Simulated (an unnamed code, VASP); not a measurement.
# Y24HS18N12 (H turning about S) in two plane-wave programs, part 2 of 2

Wanted: the spread between two codes on one cell, functional and k mesh. The unnamed-code run is a path of several images between two structures; VASP solves one of them, and the two are compared there.

VASP 6.6.1 and the unnamed code.

So far. Step 3 (VASP: single point, PBEsol, pair 1): The run ends at a pressure of -0.81 GPa, with forces up to 0.054 eV/Å.

## (6) VASP: single point, PBEsol, pair 2

Level of this step: PBEsol; plane waves and PAW (Y_sv, S, N, H) (VASP).

The same cell, functional and mesh now go to VASP, with its own data sets.

File INCAR:

```
SYSTEM = Y24HS18N12
PREC = Accurate
ENCUT = 520
EDIFF = 1E-06
NELM = 120
ISMEAR = 0
SIGMA = 0.01
LREAL = Auto
ALGO = Normal
GGA = PS
NELECT = 432
NBANDS = 254
LASPH = .TRUE.
LORBIT = 11
LWAVE = .FALSE.
LCHARG = .FALSE.
ISIF = 2
ISYM = 0
GGA_COMPAT = .FALSE.
EFERMI = MIDGAP
```

File POSCAR:

```
Y24HS18N12
1.0
   12.7781341141      0.0000000000     -0.0247651741
    0.0000000000     11.3744665691      0.0000000000
   -6.0606245121      0.0000000000      7.6536801086
Y S N H
24 18 12 1
Direct
    0.2597311134      0.1651066438      0.6525530484
    0.7597393117      0.0003578190      0.6482914109
    0.2420060463      0.0000575851      0.3531625680
    0.7425175055      0.1664253869      0.3517769932
    0.4382723761      0.0000879162      0.1440945893
    0.9359295642      0.1661616383      0.1429610910
    0.0643914901      0.1673045490      0.8548299084
    0.5658307331      0.0003534232      0.8560604577
    0.2630286941      0.5004190716      0.6449856646
    0.7586352649      0.3332024387      0.6464586531
    0.2513108075      0.3176412694      0.3577656392
    0.7400515792      0.5000674067      0.3495478604
    0.4361036517      0.3327628577      0.1419970743
    0.9294978609      0.5000674067      0.1310505746
    0.0629377495      0.5003311553      0.8507748654
    0.5661967411      0.3326749415      0.8581521396
    0.2597311134      0.8356435831      0.6525530484
    0.7586973299      0.6675477882      0.6465895100
    0.2510299196      0.6824935440      0.3575034181
    0.7424554405      0.8336215103      0.3516461362
    0.4361494027      0.6672840396      0.1422585345
    0.9359295642      0.8340610913      0.1429610910
    0.0643294252      0.8334456779      0.8546990515
    0.5661346761      0.6679873692      0.8580212827
    0.0010379187      0.0002602320      0.0001588392
    0.5017885778      0.1666891356      0.0003170869
    0.1737839654      0.0002874860      0.7831923604
    0.6735736999      0.1673924653      0.7819351064
    0.3291969667      0.1646670627      0.2182156291
    0.8277783886      0.0002259447      0.2172157775
    0.0036060551      0.3333782711      0.0011679747
    0.4975901530      0.5002432391      0.9952601764
    0.1733002095      0.3345211819      0.7795324243
    0.6768106520      0.5002432391      0.7867798560
    0.3384144942      0.5001553229      0.2310497524
    0.8312958695      0.3360157575      0.2191870006
    0.0034279821      0.6671082071      0.0009740275
    0.5017362662      0.8337094265      0.0003717932
    0.1733622745      0.6659652964      0.7796632812
    0.6736520788      0.8330940130      0.7819353600
    0.3293994757      0.8357314993      0.2184775966
    0.8314363135      0.6644707208      0.2193181112
    0.1451470249      0.1649308114      0.3621257424
    0.6461482629      0.0001705574      0.3599578157
    0.3564103218      0.0002391321      0.6418907629
    0.8562032472      0.1673045490      0.6399802387
    0.1551648943      0.5000674067      0.3426903984
    0.6442309895      0.3332024387      0.3577304583
    0.3568380356      0.3325870252      0.6409775541
    0.8548966916      0.5002432391      0.6378855134
    0.1450065810      0.8352919183      0.3619946319
    0.6442309895      0.6671082071      0.3577304583
    0.3568543496      0.6679873692      0.6408469508
    0.8562032472      0.8332698454      0.6399802387
    0.1822116205      0.4999794905      0.2581127607
```

File KPOINTS:

```
Points of the shifted mesh
1
Reciprocal
 0.2500000000  0.2500000000  0.2500000000 1
```

The projector-augmented-wave data sets are Y_sv, S, N and H (PBE family, release 64).

The run is started by

```sh
export OMP_NUM_THREADS=3
mpirun -np 1 vasp_std
```

What it wrote:

```text
[banner, memory and clock lines left out]
running    1 mpi-ranks, on    1 nodes
[...]
Offloading initialized ...    1 GPUs detected
[...]
[... a notice as in an earlier step ...]

 LDA part: xc-table for (Slater+PW92), standard interpolation
 POSCAR, INCAR and KPOINTS ok, starting setup
[...]
entering main loop
       N       E                     dE             d eps       ncg     rms          rms(c)
DAV:   1     0.326148287345E+04    0.32615E+04   -0.20715E+05   508   0.163E+03
DAV:   2    -0.120112944749E+03   -0.33816E+04   -0.32251E+04   596   0.422E+02
DAV:   3    -0.500603880230E+03   -0.38049E+03   -0.37692E+03   664   0.111E+02
DAV:   4    -0.535198606445E+03   -0.34595E+02   -0.34540E+02   808   0.281E+01
DAV:   5    -0.538065397340E+03   -0.28668E+01   -0.28659E+01   760   0.797E+00BRMIX: very serious problems
 the old and the new charge density differ
 old charge density:   433.00000 new  432.00000
    0.169E+02
DAV:   6    -0.462059624828E+03    0.76006E+02   -0.41757E+02   608   0.340E+01    0.141E+02
DAV:   7    -0.462299702422E+03   -0.24008E+00   -0.55435E+01   648   0.127E+01    0.578E+01
DAV:   8    -0.462713960118E+03   -0.41426E+00   -0.77023E+00   696   0.403E+00    0.735E+00
DAV:   9    -0.462691841767E+03    0.22118E-01   -0.26635E+00   720   0.253E+00    0.401E+00
[...]
DAV:  16    -0.462635591987E+03   -0.87299E-05   -0.70847E-05   648   0.145E-02    0.160E-02
DAV:  17    -0.462635599412E+03   -0.74244E-05   -0.27008E-05   592   0.842E-03    0.112E-02
DAV:  18    -0.462635599161E+03    0.25052E-06   -0.71425E-06   496   0.465E-03
   1 F= -.46263560E+03 E0= -.46263560E+03  d E =0.000000E+00
```

OUTCAR, selected parts (step 6):

```text
  Total       -7.4079036     -0.2016591     -8.7360227     -0.1396621      0.1660412     -3.1747941
  in kB      -10.6857285     -0.2908885    -12.6015095     -0.2014593      0.2395106     -4.5795666
  external PRESSURE =      -7.8593755 kB  Pullay stress =       0.0000000 kB

 POSITION                                       TOTAL-FORCE (eV/Angst)
 -----------------------------------------------------------------------------------
     -0.63600      1.87800      4.98800         0.006677      0.008521      0.013837
      5.77900      0.00407      4.94300         0.004871      0.001451      0.004055
      0.95200      0.00065      2.69700         0.026601     -0.004393     -0.009576
      7.35600      1.89300      2.67400         0.001859      0.009189     -0.010476
      4.72700      0.00100      1.09200         0.024691      0.000609     -0.027195
     11.09300      1.89000      1.07100         0.017644     -0.006758     -0.004871
     -4.35800      1.90300      6.54100         0.024628      0.005965      0.002687
      2.04200      0.00402      6.53800         0.004782     -0.001563      0.011611
     -0.54800      5.69200      4.93000         0.032044     -0.005760     -0.003337
      5.77600      3.79000      4.92900         0.020477      0.009570      0.012350
      1.04300      3.61300      2.73200         0.065940     -0.056232     -0.010747
      7.33800      5.68800      2.65700         0.027501     -0.001795      0.021384
      4.71200      3.78500      1.07600        -0.021653      0.053706      0.022408
     11.08300      5.68800      0.98000        -0.081048      0.002190     -0.082413
[...]
-----------------------------------------------------------------------------------
    total drift:                                0.001859      0.002729     -0.020087

  FREE ENERGIE OF THE ION-ELECTRON SYSTEM (eV)
  ---------------------------------------------------
  free  energy   TOTEN  =      -462.6355991611 eV

  energy  without entropy=     -462.6355991611  energy(sigma->0) =     -462.63559916

[... 1 part as in an earlier step ...]

[... 1 further part left out ...]
[key lines of the parts left out:]
E-fermi :   3.8752
```

The run ends at a pressure of -0.79 GPa, with forces up to 0.75 eV/Å.

## (7) Differences

Forces on 8 of the 55 atoms, those with the largest forces and the largest differences (eV/Å; atoms numbered as in POSCAR):

| atom | unnamed code x, y, z | VASP x, y, z |
| --- | --- | --- |
| Y11 | 0.068, -0.052, -0.008 | 0.066, -0.056, -0.011 |
| Y14 | -0.080, 0.000, -0.082 | -0.081, 0.002, -0.082 |
| Y15 | 0.042, 0.000, 0.062 | 0.048, 0.002, 0.069 |
| Y19 | 0.073, 0.042, -0.016 | 0.068, 0.047, -0.011 |
| Y23 | 0.015, -0.003, -0.009 | 0.029, -0.004, 0.005 |
| S35 | -0.016, -0.001, -0.210 | -0.014, -0.003, -0.209 |
| N47 | -0.090, 0.006, 0.043 | -0.127, 0.009, 0.068 |
| H55 | -0.763, -0.001, 0.211 | -0.723, -0.001, 0.184 |

The forces differ by 7.4 meV/Å r.m.s., which is 11.4 % of the r.m.s. force of 0.065 eV/Å (both taken over all components). The cell carries a charge of +1 e against a uniform background, so its pressure also hangs on how the neutralising background is counted, and in a defect's cell a gap may be the spacing between its levels.

## (8) the unnamed code: path of images, PBEsol

A single point takes one fixed geometry, so differences don't come from the geometry; what else differs is listed under the comparison.

The unnamed-code run is a path of several images between two structures; VASP solves one of them, and the two are compared there.

This is the run of step 2 again, met here at its other cell.

## (9) VASP: single point, PBEsol, pair 3

The same cell, functional and mesh now go to VASP, with its own data sets.

INCAR is that of step 6.

File POSCAR:

```
Y24HS18N12
1.0
   12.7781341141      0.0000000000     -0.0247651741
    0.0000000000     11.3744665691      0.0000000000
   -6.0606245121      0.0000000000      7.6536801086
Y S N H
24 18 12 1
Direct
    0.2599173083      0.1649308114      0.6529456192
    0.7601769575      0.0003771605      0.6485541392
    0.2415357725      0.0000484418      0.3531610463
    0.7428930864      0.1663374707      0.3519088645
    0.4381549872      0.0000833446      0.1456620826
    0.9356323623      0.1663374707      0.1428294733
    0.0646855011      0.1672166328      0.8556147964
    0.5662389420      0.0003780397      0.8559311224
    0.2624637273      0.5004190716      0.6451144926
    0.7579167312      0.3328507739      0.6459337037
    0.2486590453      0.3199270909      0.3582796832
    0.7387613376      0.5000674067      0.3473225318
    0.4360969106      0.3305649524      0.1401678671
    0.9365821238      0.5000674067      0.1377369585
    0.0590900796      0.5003311553      0.8457974836
    0.5666049499      0.3331145225      0.8580228043
    0.2599793733      0.8358194156      0.6530764761
    0.7579787961      0.6678994530      0.6460645607
    0.2484565364      0.6802956387      0.3580177157
    0.7428310214      0.8337094265      0.3517780076
    0.4361426616      0.6695698610      0.1404293273
    0.9354919183      0.8338852589      0.1426983627
    0.0646234361      0.8335335941      0.8554839395
    0.5666049499      0.6675477882      0.8580228043
    0.0011653115      0.0002619903      0.0003944324
    0.5022974213      0.1659858059      0.0008949268
    0.1744209293      0.0002857277      0.7843703264
    0.6739492808      0.1673924653      0.7820669778
    0.3288639459      0.1656341410      0.2189984882
    0.8278404535      0.0002022073      0.2173466345
    0.0037578020      0.3339057684      0.0001019199
    0.4973440231      0.5002432391      0.9962262352
    0.1739176683      0.3346970143      0.7814942637
    0.6765950200      0.5002432391      0.7859952217
    0.3469464749      0.5001553229      0.2462334672
    0.8307961586      0.3357520088      0.2187934154
    0.0036767010      0.6665807099      0.0000299273
    0.5022649705      0.8344127562      0.0009915073
    0.1738556034      0.6657894640      0.7813634068
    0.6739492808      0.8330940130      0.7820669778
    0.3290664548      0.8347644210      0.2192604557
    0.8308745376      0.6646465532      0.2187936690
    0.1443926722      0.1650187276      0.3625152698
    0.6464291509      0.0001740741      0.3602200368
    0.3568479677      0.0002734194      0.6421534912
    0.8563600052      0.1674803815      0.6399807459
    0.1586426470      0.5001553229      0.3399578733
    0.6432936328      0.3331145225      0.3570741447
    0.3568447767      0.3324111928      0.6428067614
    0.8531851180      0.5002432391      0.6352668532
    0.1442522282      0.8352919183      0.3623841593
    0.6432936328      0.6672840396      0.3570741447
    0.3568610907      0.6681632017      0.6426761580
    0.8563600052      0.8330940130      0.6399807459
    0.2088618674      0.4999794905      0.2418669809
```

KPOINTS is that of step 6.

What it wrote:

```text
[... set-up lines as in an earlier step ...]
 entering main loop
       N       E                     dE             d eps       ncg     rms          rms(c)
DAV:   1     0.326025381772E+04    0.32603E+04   -0.20712E+05   508   0.163E+03
DAV:   2    -0.116714694355E+03   -0.33770E+04   -0.32232E+04   588   0.422E+02
DAV:   3    -0.500218187266E+03   -0.38350E+03   -0.37974E+03   680   0.111E+02
DAV:   4    -0.534242983527E+03   -0.34025E+02   -0.33970E+02   824   0.275E+01
DAV:   5    -0.537043433564E+03   -0.28005E+01   -0.27996E+01   768   0.760E+00BRMIX: very serious problems
 the old and the new charge density differ
 old charge density:   433.00000 new  432.00000
    0.170E+02
DAV:   6    -0.461022771608E+03    0.76021E+02   -0.42087E+02   592   0.342E+01    0.141E+02
DAV:   7    -0.461266737790E+03   -0.24397E+00   -0.56141E+01   656   0.127E+01    0.574E+01
DAV:   8    -0.461732195866E+03   -0.46546E+00   -0.82057E+00   680   0.411E+00    0.758E+00
DAV:   9    -0.461690305259E+03    0.41891E-01   -0.31880E+00   712   0.278E+00    0.430E+00
[...]
DAV:  16    -0.461625749384E+03   -0.23849E-04   -0.14683E-04   584   0.180E-02    0.159E-02
DAV:  17    -0.461625756956E+03   -0.75716E-05   -0.24960E-05   632   0.796E-03    0.105E-02
DAV:  18    -0.461625757677E+03   -0.72129E-06   -0.22237E-06   424   0.283E-03
   1 F= -.46162576E+03 E0= -.46162576E+03  d E =0.000000E+00
```

OUTCAR, selected parts (step 9):

```text
  Total      -10.1747078     -0.1877893     -8.7241917     -0.1358308      0.1661669     -2.1256431
  in kB      -14.6767792     -0.2708816    -12.5844435     -0.1959327      0.2396919     -3.0661907
  external PRESSURE =      -9.1773681 kB  Pullay stress =       0.0000000 kB

 POSITION                                       TOTAL-FORCE (eV/Angst)
 -----------------------------------------------------------------------------------
     -0.63600      1.87600      4.99100        -0.003242      0.000875      0.023991
      5.78300      0.00429      4.94500        -0.002265      0.001286     -0.001176
      0.94600      0.00055      2.69700         0.010358     -0.003589      0.003448
      7.36000      1.89200      2.67500        -0.006312      0.004199     -0.015133
      4.71600      0.00095      1.10400         0.026572      0.003734     -0.029447
     11.09000      1.89200      1.07000         0.007942     -0.011212     -0.014805
     -4.35900      1.90200      6.54700         0.012180      0.012261     -0.005378
      2.04800      0.00430      6.53700        -0.005476     -0.001007      0.014227
     -0.55600      5.69200      4.93100         0.114470      0.000700     -0.017009
      5.77000      3.78600      4.92500         0.011310      0.011784      0.002255
      1.00600      3.63900      2.73600         0.228949     -0.187334     -0.039960
      7.33500      5.68800      2.64000        -0.000502     -0.003892      0.032977
      4.72300      3.76000      1.06200        -0.082600      0.111411      0.068813
     11.13300      5.68800      1.03100        -0.033069     -0.000160     -0.174649
[...]
-----------------------------------------------------------------------------------
    total drift:                               -0.004907      0.003128     -0.004471

  FREE ENERGIE OF THE ION-ELECTRON SYSTEM (eV)
  ---------------------------------------------------
  free  energy   TOTEN  =      -461.6257576771 eV

  energy  without entropy=     -461.6257576771  energy(sigma->0) =     -461.62575768

[... 1 part as in an earlier step ...]

[... 1 further part left out ...]
[key lines of the parts left out:]
E-fermi :   3.8721
```

The run ends at a pressure of -0.92 GPa, with forces up to 1.9 eV/Å.

## (10) Side by side

Forces on 10 of the 55 atoms, those with the largest forces and the largest differences (eV/Å; atoms numbered as in POSCAR):

| atom | unnamed code x, y, z | VASP x, y, z |
| --- | --- | --- |
| Y11 | 0.222, -0.194, -0.035 | 0.229, -0.187, -0.040 |
| Y13 | -0.076, 0.111, 0.074 | -0.083, 0.111, 0.069 |
| Y14 | -0.031, 0.001, -0.172 | -0.033, 0.000, -0.175 |
| Y15 | 0.053, 0.000, 0.115 | 0.074, 0.001, 0.134 |
| Y16 | -0.012, -0.016, 0.006 | 0.000, -0.011, 0.020 |
| Y19 | 0.221, 0.182, -0.040 | 0.221, 0.180, -0.038 |
| Y23 | 0.001, -0.006, -0.016 | 0.016, -0.012, -0.004 |
| S35 | -0.051, -0.002, -0.342 | -0.053, -0.004, -0.340 |
| N47 | 0.727, 0.000, -0.490 | 0.720, -0.004, -0.488 |
| H55 | -1.614, 0.005, 1.092 | -1.599, 0.007, 1.090 |

The forces differ by 5.8 meV/Å r.m.s., which is 3.4 % of the r.m.s. force of 0.174 eV/Å (both taken over all components). The cell carries a charge of +1 e against a uniform background, so its pressure also hangs on how the neutralising background is counted, and in a defect's cell a gap may be the spacing between its levels.

## (11) Results

| Property | Result |
| --- | --- |
| r.m.s. force difference (single point, PBEsol, pair 1) | 8.2 meV/Å |
| r.m.s. force difference (single point, PBEsol, pair 2) | 7.4 meV/Å |
| r.m.s. force difference (single point, PBEsol, pair 3) | 5.8 meV/Å |

The r.m.s. force difference is 8.2 meV/Å (single point, PBEsol, pair 1), within the 12 meV/Å picked in this series as the mark of a large difference. 2 further pairs of this series are not shown here. Such differences can come from data sets, numerical settings and the points named under the comparisons, not from the functional's error against experiment.

[Lines on the potential files, build, host, timing and source positions are cut from VASP's logs without a mark.]

[Logs are printed without paths, hosts, clocks, repeated set-up lines and the standing remarks that a program may print on its own settings, such as how far it seeks lower states.]

[Hosts, paths, dates, database ids (printed as entryN), source tags and the programs' standing remarks are cut or masked in the printed files.]

[VASP runs that did not converge can be left out without a line of their own.]
